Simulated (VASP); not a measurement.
# Zr3Cu (Pm-3m) in VASP: a series of runs

Zr3Cu is run at these levels: PBEsol; tasks: single point.

Everything below comes from runs of VASP 6.6.1. Logs are shortened: lines on timing, memory, paths and dates and some standing lists are left out, and cuts for length are marked.

### Step 1. The cell of the first run

The structure is cubic, space group Pm-3m (No. 221). Conventional cell: a = 4.224 Å, b = 4.224 Å, c = 4.224 Å, α = 90.00°, β = 90.00°, γ = 90.00°. Zr (site symmetry 4/mmm) has 8 Zr at 2.99 Å and 4 Cu at 2.99 Å within 3.9 Å. Cu (site symmetry m-3m) has 12 Zr at 2.99 Å within 3.9 Å.

### Step 2. Single point, PBEsol

INCAR

```
PREC     = Accurate       # precision mode
ENCUT    = 520            # plane-wave cutoff, eV
EDIFF    = 1E-6           # SCF threshold, eV
ISMEAR   = -1             # smearing method
SIGMA    = 0.1            # smearing width, eV
LREAL    = False          # projectors in reciprocal space
LASPH    = True           # aspherical terms in the spheres
NELM     = 100            # most SCF steps
ALGO     = Normal         # electronic algorithm
ISIF     = 2              # what is computed and relaxed
LWAVE    = False          # write WAVECAR
LCHARG   = True           # write CHGCAR
GGA      = PS             # functional
LELF     = True           # ELF
LVHAR    = True         
NBANDS   = 32             # bands
```

KPOINTS

```
regular mesh
0
Gamma
  6 6 6
```

POSCAR

```
Zr3Cu
1.0
    4.2235050994      0.0000000000      0.0000000000
    0.0000000000      4.2235050994      0.0000000000
    0.0000000000      0.0000000000      4.2235050994
Zr Cu
3 1
Direct
    0.5000000000      0.5000000000      0.0000000000
    0.5000000000      0.0000000000      0.5000000000
    0.0000000000      0.5000000000      0.5000000000
    0.0000000000      0.0000000000      0.0000000000
```

Potentials or basis: VASP PAW PBE potentials, release 64 (Zr_sv, Cu).

On the command line:

```
> cat potpaw_PBE.64/Zr_sv/POTCAR potpaw_PBE.64/Cu/POTCAR > POTCAR
> mpirun -np 1 vasp_std > vasp.out
```

OUTCAR:

```text
PREC = Accurate
   ENCUT = 520
   EDIFF = 1E-6
   ISMEAR = -1
   LREAL = False
   LASPH = True
   NELM = 100
   ISIF = 2
   GGA = PS

 ion  position               nearest neighbor table
   1  0.500  0.500  0.000-   2 2.99   3 2.99   4 2.99   2 2.99   3 2.99   2 2.99   4 2.99   2 2.99
                             3 2.99   4 2.99   3 2.99   4 2.99
   2  0.500  0.000  0.500-   1 2.99   3 2.99   4 2.99   1 2.99   4 2.99   1 2.99   3 2.99   1 2.99
                             3 2.99   4 2.99   4 2.99   3 2.99
   3  0.000  0.500  0.500-   1 2.99   2 2.99   4 2.99   1 2.99   4 2.99   2 2.99   4 2.99   4 2.99
                             1 2.99   2 2.99   1 2.99   2 2.99
   4  0.000  0.000  0.000-   1 2.99   2 2.99   3 2.99   2 2.99   3 2.99   1 2.99   3 2.99   3 2.99
                             1 2.99   2 2.99   2 2.99   1 2.99

  LATTYP: Found a simple cubic cell.
 ALAT       =     4.2235050994

  Lattice vectors:

 A1 = (   4.2235050994,   0.0000000000,   0.0000000000)
 A2 = (   0.0000000000,   4.2235050994,   0.0000000000)
 A3 = (   0.0000000000,   0.0000000000,   4.2235050994)

Analysis of symmetry for initial positions (statically):
=====================================================================
 Subroutine PRICEL returns:
 Original cell was already a primitive cell.

 Routine SETGRP: Setting up the symmetry group for a
 simple cubic supercell.

 Subroutine GETGRP returns: Found 48 space group operations
 (whereof 48 operations were pure point group operations)
 out of a pool of 48 trial point group operations.

The static configuration has the point symmetry O_h .

Analysis of symmetry for dynamics (positions and initial velocities):
=====================================================================
 Subroutine PRICEL returns:
 Original cell was already a primitive cell.

 Routine SETGRP: Setting up the symmetry group for a
 simple cubic supercell.

 Subroutine GETGRP returns: Found 48 space group operations
 (whereof 48 operations were pure point group operations)
 out of a pool of 48 trial point group operations.

The dynamic configuration has the point symmetry O_h .

 Subroutine INISYM returns: Found 48 space group operations
 (whereof 48 operations are pure point group operations),
 and found     1 'primitive' translations

----------------------------------------------------------------------------------------

                                     Primitive cell

  volume of cell :      75.3389

  direct lattice vectors                    reciprocal lattice vectors
     4.223505099  0.000000000  0.000000000     0.236770165  0.000000000  0.000000000
     0.000000000  4.223505099  0.000000000     0.000000000  0.236770165  0.000000000
     0.000000000  0.000000000  4.223505099     0.000000000  0.000000000  0.236770165

  length of vectors
     4.223505099  4.223505099  4.223505099     0.236770165  0.236770165  0.236770165

  position of ions in fractional coordinates (direct lattice)
     0.500000000  0.500000000  0.000000000
     0.500000000  0.000000000  0.500000000
     0.000000000  0.500000000  0.500000000
     0.000000000  0.000000000  0.000000000

  ion indices of the primitive-cell ions
   primitive index   ion index
                 1           1
                 2           2
                 3           3
                 4           4

----------------------------------------------------------------------------------------

 KPOINTS: regular mesh

Automatic generation of k-mesh.
 Grid dimensions read from file:
 generate k-points for:    6    6    6

 Generating k-lattice:

  Cartesian coordinates                     Fractional coordinates (reciprocal lattice)
     0.039461694  0.000000000  0.000000000     0.166666667  0.000000000  0.000000000
     0.000000000  0.039461694  0.000000000     0.000000000  0.166666667  0.000000000
     0.000000000  0.000000000  0.039461694     0.000000000  0.000000000  0.166666667

  Length of vectors
     0.039461694  0.039461694  0.039461694

  Shift w.r.t. Gamma in fractional coordinates (k-lattice)
     0.000000000  0.000000000  0.000000000

 Subroutine IBZKPT returns following result:
 ===========================================

 Found     20 irreducible k-points:

 Following reciprocal coordinates:
            Coordinates               Weight
  0.000000  0.000000  0.000000      1.000000
  0.166667  0.000000  0.000000      6.000000
  0.333333  0.000000  0.000000      6.000000
  0.500000  0.000000  0.000000      3.000000
  0.166667  0.166667  0.000000     12.000000
  0.333333  0.166667  0.000000     24.000000
[... 12 lines left out ...]
  0.500000  0.500000  0.333333      6.000000
  0.500000  0.500000  0.500000      1.000000
   k-points           NKPTS =     20   k-points in BZ     NKDIM =     20   number of bands    NBANDS=     32
   number of dos      NEDOS =    301   number of ions     NIONS =      4
   total plane-waves  NPLWV =  32768
   dimension x,y,z NGX =    32 NGY =   32 NGZ =   32
   dimension x,y,z NGXF=    64 NGYF=   64 NGZF=   64
   ions per type =               3   1
   NGX,Y,Z   is equivalent  to a cutoff of  12.60, 12.60, 12.60 a.u.
   NGXF,Y,Z  is equivalent  to a cutoff of  25.19, 25.19, 25.19 a.u.
 SYSTEM =  unknown system
   PREC   = accura    normal or accurate (medium, high low for compatibility)
   ISTART =      0    job   : 0-new  1-cont  2-samecut
   ICHARG =      2    charge: 1-file 2-atom 10-const
   ISPIN  =      1    spin polarized calculation?
   LNONCOLLINEAR =      F non collinear calculations
   LSORBIT =      F    spin-orbit coupling
   LASPH  =      T    aspherical Exc in radial PAW
   ENCUT  =  520.0 eV  38.22 Ry    6.18 a.u.   7.85  7.85  7.85*2*pi/ulx,y,z
   NELM   =    100;   NELMIN=  2; NELMDL= -5     # of ELM steps
   EDIFF  = 0.1E-05   stopping-criterion for ELM
   LREAL  =      F    real-space projection
   EDIFFG = 0.1E-04   stopping-criterion for IOM
   NSW    =      0    number of steps for IOM
   IBRION =     -1    ionic relax: 0-MD 1-quasi-New 2-CG
   NFREE  =      0    steps in history (QN), initial steepest desc. (CG)
   ISIF   =      2    stress and relaxation
   ISYM   =      2    0-nonsym 1-usesym 2-fastsym
   POTIM  = 0.5000    time-step for ionic-motion
   TEBEG  =    0.0;   TEEND  =   0.0 temperature during run
   PSTRESS=    0.0 pullay stress
   NELECT =      47.0000    total number of electrons
   NUPDOWN=      -1.0000    fix difference up-down
   EMIN   =  10.00;   EMAX   =-10.00  energy-range for DOS
   EFERMI =   0.00;   METHOD = LEGACY
   ISMEAR =    -1;   SIGMA  =   0.10  broadening in eV -4-tet -1-fermi 0-gaus
   EFERMI_NEDOS =   21; number of points for ismear=-14 and -15
   IALGO  =     38    algorithm
   IMIX   =      4    mixing-type and parameters
     AMIX     =   0.40;   BMIX     =  1.00
     AMIX_MAG =   1.60;   BMIX_MAG =  1.00
  volume/ion in A,a.u.               =      18.83       127.10
  Fermi-wavevector in a.u.,A,eV,Ry     =   1.398839  2.643423 26.623211  1.956751
  Thomas-Fermi vector in A             =   2.521958
   LORBIT       =      0    0 simple, 1 ext, 2 COOP (PROOUT), +10 PAW based schemes
   GGA     = PS    functional components
   LHFCALC =     F    Hartree Fock is set to
   AEXX    =    0.0000 exact exchange contribution
   IVDW    =     0    specifies the selected vdW correction
   LEPSILON=     F    determine dielectric tensor
   LRPA    =     F    only Hartree local field effects (RPA)
 non-spin polarized calculation
  energy-cutoff  :      520.00
  volume of cell :       75.34
 maximum number of plane-waves:      2054
 NGX is ok and might be reduce to    32
   NGX = 15   NGY = 15   NGZ = 15

 number of electron      47.0000033 magnetization

 Free energy of the ion-electron system (eV)
  ---------------------------------------------------
  ext. energy  EPLUGINS =         0.00000000
  ---------------------------------------------------
  free energy    TOTEN  =       -31.52719930 eV

  energy without entropy =      -31.38202917  energy(sigma->0) =      -31.45461424

 E-fermi :   9.2578     XC(G=0): -11.8352

 val. band max:        9.2274689049   @ k =   0.5000   0.3333   0.0000
 cond. band min:       9.2626012832   @ k =   0.5000   0.3333   0.1667
 fundamental gap:      0.0351323783
 Fermi energy:         9.2577868627

 k-point     1 :       0.0000    0.0000    0.0000
  band No.  band energies     occupation
      1     -39.0715      2.00000
      2     -38.7481      2.00000
      3     -38.7481      2.00000
      4     -17.6384      2.00000
      5     -17.6384      2.00000
      6     -17.6384      2.00000
[... 24 lines left out ...]
     31      14.4437      0.00000
     32      14.4437      0.00000

 k-point     2 :       0.1667    0.0000    0.0000
  band No.  band energies     occupation
      1     -39.0527      2.00000
      2     -38.7674      2.00000
      3     -38.7477      2.00000
      4     -17.5950      2.00000
      5     -17.5950      2.00000
      6     -17.5718      2.00000
[... 24 lines left out ...]
     31      13.7628      0.00000
     32      14.4213      0.00000

 k-point     3 :       0.3333    0.0000    0.0000
  band No.  band energies     occupation
      1     -39.0038      2.00000
      2     -38.8171      2.00000
      3     -38.7471      2.00000
      4     -17.4896      2.00000
      5     -17.4896      2.00000
      6     -17.3822      2.00000
[... 24 lines left out ...]
     31      12.9628      0.00000
     32      13.5841      0.00000

 k-point     4 :       0.5000    0.0000    0.0000
  band No.  band energies     occupation
      1     -38.9646      2.00000
      2     -38.8568      2.00000
      3     -38.7468      2.00000
      4     -17.4193      2.00000
      5     -17.4193      2.00000
      6     -17.1371      2.00000
[... 24 lines left out ...]
     31      12.3469      0.00000
     32      12.6223      0.00000

 k-point     5 :       0.1667    0.1667    0.0000
  band No.  band energies     occupation
      1     -39.0348      2.00000
      2     -38.7751      2.00000
      3     -38.7579      2.00000
      4     -17.6276      2.00000
      5     -17.5507      2.00000
      6     -17.4458      2.00000
[... 444 lines left out ...]
     31      13.3798      0.00000
     32      13.3798      0.00000

 k-point    18 :       0.5000    0.3333    0.3333
  band No.  band energies     occupation
      1     -38.8815      2.00000
      2     -38.8542      2.00000
      3     -38.8270      2.00000
      4     -17.9247      2.00000
      5     -17.4754      2.00000
      6     -17.4450      2.00000
[... 24 lines left out ...]
     31      13.2063      0.00000
     32      13.4716      0.00000

 k-point    19 :       0.5000    0.5000    0.3333
  band No.  band energies     occupation
      1     -38.8540      2.00000
      2     -38.8538      2.00000
      3     -38.8538      2.00000
      4     -17.9973      2.00000
      5     -17.5307      2.00000
      6     -17.4580      2.00000
[... 24 lines left out ...]
     31      12.8066      0.00000
     32      13.5036      0.00000

 k-point    20 :       0.5000    0.5000    0.5000
  band No.  band energies     occupation
      1     -38.8534      2.00000
      2     -38.8534      2.00000
      3     -38.8534      2.00000
      4     -18.0852      2.00000
      5     -17.5284      2.00000
      6     -17.5284      2.00000
[... 24 lines left out ...]
     31      12.2774      0.00000
     32      13.5272      0.00000

------------------------ aborting loop because EDIFF is reached ----------------------------------------

  FORCE on cell =-STRESS in cart. coord.  units (eV):
  Direction    XX          YY          ZZ          XY          YZ          ZX
  --------------------------------------------------------------------------------------
  -------------------------------------------------------------------------------------
  Total        1.1339030      1.1339030      1.1339030     -0.0000000      0.0000000      0.0000000
  in kB       24.1138986     24.1138986     24.1138986     -0.0000000      0.0000000      0.0000000
  external PRESSURE =      24.1138986 kB  Pullay stress =       0.0000000 kB

 VOLUME and BASIS-vectors are now :
 -----------------------------------------------------------------------------
  energy-cutoff  :      520.00
  volume of cell :       75.34
      direct lattice vectors                 reciprocal lattice vectors
     4.223505099  0.000000000  0.000000000     0.236770165  0.000000000  0.000000000
     0.000000000  4.223505099  0.000000000     0.000000000  0.236770165  0.000000000
     0.000000000  0.000000000  4.223505099     0.000000000  0.000000000  0.236770165

 POSITION                                       TOTAL-FORCE (eV/Angst)
 -----------------------------------------------------------------------------------
      2.11175      2.11175      0.00000         0.000000      0.000000      0.000000
      2.11175      0.00000      2.11175         0.000000      0.000000      0.000000
      0.00000      2.11175      2.11175         0.000000      0.000000      0.000000
      0.00000      0.00000      0.00000         0.000000      0.000000      0.000000
 -----------------------------------------------------------------------------------
    total drift:                                0.000000     -0.000000     -0.000000

  FREE ENERGIE OF THE ION-ELECTRON SYSTEM (eV)
  ---------------------------------------------------
  free  energy   TOTEN  =       -31.5271993048 eV

  energy  without entropy=      -31.3820291664  energy(sigma->0) =      -31.45461424
```

Run time: 75 s. Hardware: 1 thread of Intel Xeon 8259CL, shared host; peak memory 0.19 GiB.

What came out:

- Free energy: -31.5272 eV
- Pressure: 2.4 GPa
- Band gap on the k mesh: zero (an odd number of electrons rules out a gap without spin polarisation)

Caveat: the PAW data sets were made with another functional, which shifts forces and pressure a little.

### Step 3. Single point, PBEsol

This run uses another cell than the first one, of 19.24 Å³/atom.

INCAR

```
  PREC = Accurate
  ENCUT = 520
  EDIFF = 1E-6
  ISMEAR = -1
  SIGMA = 0.1
  LREAL = False
  LASPH = True
  NELM = 60
  ALGO = Normal
  ISIF = 2
  LWAVE = False
  LCHARG = True
  GGA = PS
  LELF = True
  LVHAR = True
  NBANDS = 32
```

KPOINTS

```
Automatic mesh
0
Gamma
  6 6 6
```

POSCAR

```
Zr3Cu
1.0
    4.2532490731      0.0000000000      0.0000000000
    0.0000000000      4.2532490731      0.0000000000
    0.0000000000      0.0000000000      4.2532490731
Zr Cu
3 1
Direct
    0.5000000000      0.5000000000      0.0000000000
    0.5000000000      0.0000000000      0.5000000000
    0.0000000000      0.5000000000      0.5000000000
    0.0000000000      0.0000000000      0.0000000000
```

Potentials or basis: VASP PAW PBE potentials, release 64 (Zr_sv, Cu).

On the command line:

```
> cat potpaw_PBE.64/Zr_sv/POTCAR potpaw_PBE.64/Cu/POTCAR > POTCAR
> mpirun -np 1 vasp_std > vasp.out
```

It took 75 s on 1 thread of Intel Xeon 8259CL, shared host; peak memory 0.19 GiB.

Results (log left out):

| Property | Result |
| --- | --- |
| Free energy | -31.5390 eV |
| Pressure | -0.1 GPa |
| Band gap on the k mesh | zero (an odd number of electrons rules out a gap without spin polarisation) |

Levels at points of the mesh, in eV from the Fermi level:
| k point | band 21 | band 22 | band 23 | band 24 | band 25 | band 26 |
| --- | --- | --- | --- | --- | --- | --- |
| (0.00, 0.00, 0.00) | -1.05 | -1.05 | -0.52 | -0.52 | 2.95 | 2.95 |
| (0.50, 0.00, 0.00) | -1.15 | -0.77 | -0.77 | 0.79 | 1.17 | 1.17 |
| (0.50, 0.50, 0.00) | -1.17 | -0.81 | -0.30 | -0.30 | -0.21 | 1.35 |
| (0.50, 0.50, 0.50) | -1.46 | 0.88 | 0.88 | 0.88 | 0.97 | 0.97 |

Caveat: the PAW data sets were made with another functional, which shifts forces and pressure a little.

### Step 4. Single point, PBEsol

This run uses another cell than the first one, of 19.64 Å³/atom.

INCAR

```
PREC = Accurate ; ENCUT = 520
EDIFF = 1E-6 ; ISMEAR = -1
SIGMA = 0.1 ; LREAL = F
LASPH = T ; NELM = 100
ALGO = Normal ; ISIF = 2
LWAVE = F ; LCHARG = F
GGA = PS ; NBANDS = 32
```

KPOINTS

```
regular mesh
0
Gamma
  6 6 6
```

POSCAR

```
Zr3Cu
1.0
    4.2825827523      0.0000000000      0.0000000000
    0.0000000000      4.2825827523      0.0000000000
    0.0000000000      0.0000000000      4.2825827523
Zr Cu
3 1
Direct
    0.5000000000      0.5000000000      0.0000000000
    0.5000000000      0.0000000000      0.5000000000
    0.0000000000      0.5000000000      0.5000000000
    0.0000000000      0.0000000000      0.0000000000
```

On the command line:

```
> cat potpaw_PBE.64/Zr_sv/POTCAR potpaw_PBE.64/Cu/POTCAR > POTCAR
> mpirun -np 1 vasp_std > vasp.out
```

It took 77 s on 1 thread of Intel Xeon 8259CL, shared host; peak memory 0.2 GiB.

Results (log left out):

| Quantity | Value |
| --- | --- |
| Free energy | -31.5289 eV |
| Pressure | -2.3 GPa |
| Band gap on the k mesh | zero (an odd number of electrons rules out a gap without spin polarisation) |

Levels at points of the mesh, in eV from the Fermi level:
```csv
k point,band 19,band 20,band 21,band 22,band 23,band 24,band 25,band 26,band 27,band 28
"(0.00, 0.00, 0.00)",-3.13,-1.02,-1.02,-1.02,-0.51,-0.51,2.87,2.87,2.87,3.27
"(0.50, 0.00, 0.00)",-2.42,-2.25,-1.10,-0.74,-0.74,0.77,1.14,1.14,1.57,2.07
"(0.50, 0.50, 0.00)",-2.10,-2.10,-1.12,-0.84,-0.27,-0.27,-0.22,1.32,1.32,2.40
"(0.50, 0.50, 0.50)",-1.44,-1.44,-1.44,0.83,0.83,0.83,0.96,0.96,0.96,2.06
```

Caveat: the PAW data sets were made with another functional, which shifts forces and pressure a little.

### Step 5. Single point, PBEsol

This run uses another cell than the first one, of 20.04 Å³/atom.

INCAR

```
ALGO = Normal
EDIFF = 1E-6
ENCUT = 520
GGA = PS
ISIF = 2
ISMEAR = -1
LASPH = T
LCHARG = F
LREAL = F
LWAVE = F
NBANDS = 32
NELM = 80
PREC = Accurate
SIGMA = 0.1
```

KPOINTS

```
k-points
0
Gamma
  6 6 6
```

POSCAR

```
Zr3Cu
1.0
    4.3115200000      0.0000000000      0.0000000000
    0.0000000000      4.3115200000      0.0000000000
    0.0000000000      0.0000000000      4.3115200000
Zr Cu
3 1
Direct
    0.5000000000      0.5000000000      0.0000000000
    0.5000000000      0.0000000000      0.5000000000
    0.0000000000      0.5000000000      0.5000000000
    0.0000000000      0.0000000000      0.0000000000
```

On the command line:

```
> cat potpaw_PBE.64/Zr_sv/POTCAR potpaw_PBE.64/Cu/POTCAR > POTCAR
> mpirun -np 1 vasp_std > vasp.out
```

Run time: 69 s. Hardware: 1 thread of Intel Xeon 8259CL, shared host; peak memory 0.2 GiB.

It converged, with:

```
Free energy            : -31.4988 eV
Pressure               : -3.9 GPa
Band gap on the k mesh : zero (an odd number of electrons rules out a gap without spin polarisation)
```

Levels at points of the mesh, in eV from the Fermi level:
```
           k point  band 21  band 22  band 23  band 24  band 25  band 26
(0.00, 0.00, 0.00)    -0.99    -0.99    -0.51    -0.51     2.80     2.80
(0.50, 0.00, 0.00)    -1.06    -0.72    -0.72     0.75     1.10     1.10
(0.50, 0.50, 0.00)    -1.07    -0.87    -0.24    -0.24    -0.22     1.29
(0.50, 0.50, 0.50)    -1.42     0.79     0.79     0.79     0.96     0.96
```

Caveat: the cell stands under tension; the PAW data sets were made with another functional, which shifts forces and pressure a little.

### Step 6. Overview

| cell | gap on the mesh (eV) | pressure (GPa) |
| --- | --- | --- |
| a = 4.224 Å, 4 atoms | none | 2.4 |
| a = 4.253 Å, 4 atoms | none | -0.1 |
| a = 4.283 Å, 4 atoms | none | -2.3 |
| a = 4.312 Å, 4 atoms | none | -3.9 |

Alike in all rows: task single point; level PBEsol; potentials or basis VASP PAW PBE potentials, release 64 (Zr_sv, Cu); no spin polarisation; k mesh 6 × 6 × 6; cutoff (eV) 520; smearing fermi-dirac 0.1 eV.

Caveats: the PAW data sets were made with another functional, which shifts forces and pressure a little; the cell stands under tension (at least some runs).

Total energies depend on the potentials used, so only differences within one code and one set of settings carry meaning.

The gap in the log of VASP goes by the Fermi energy; the results here count the filled bands.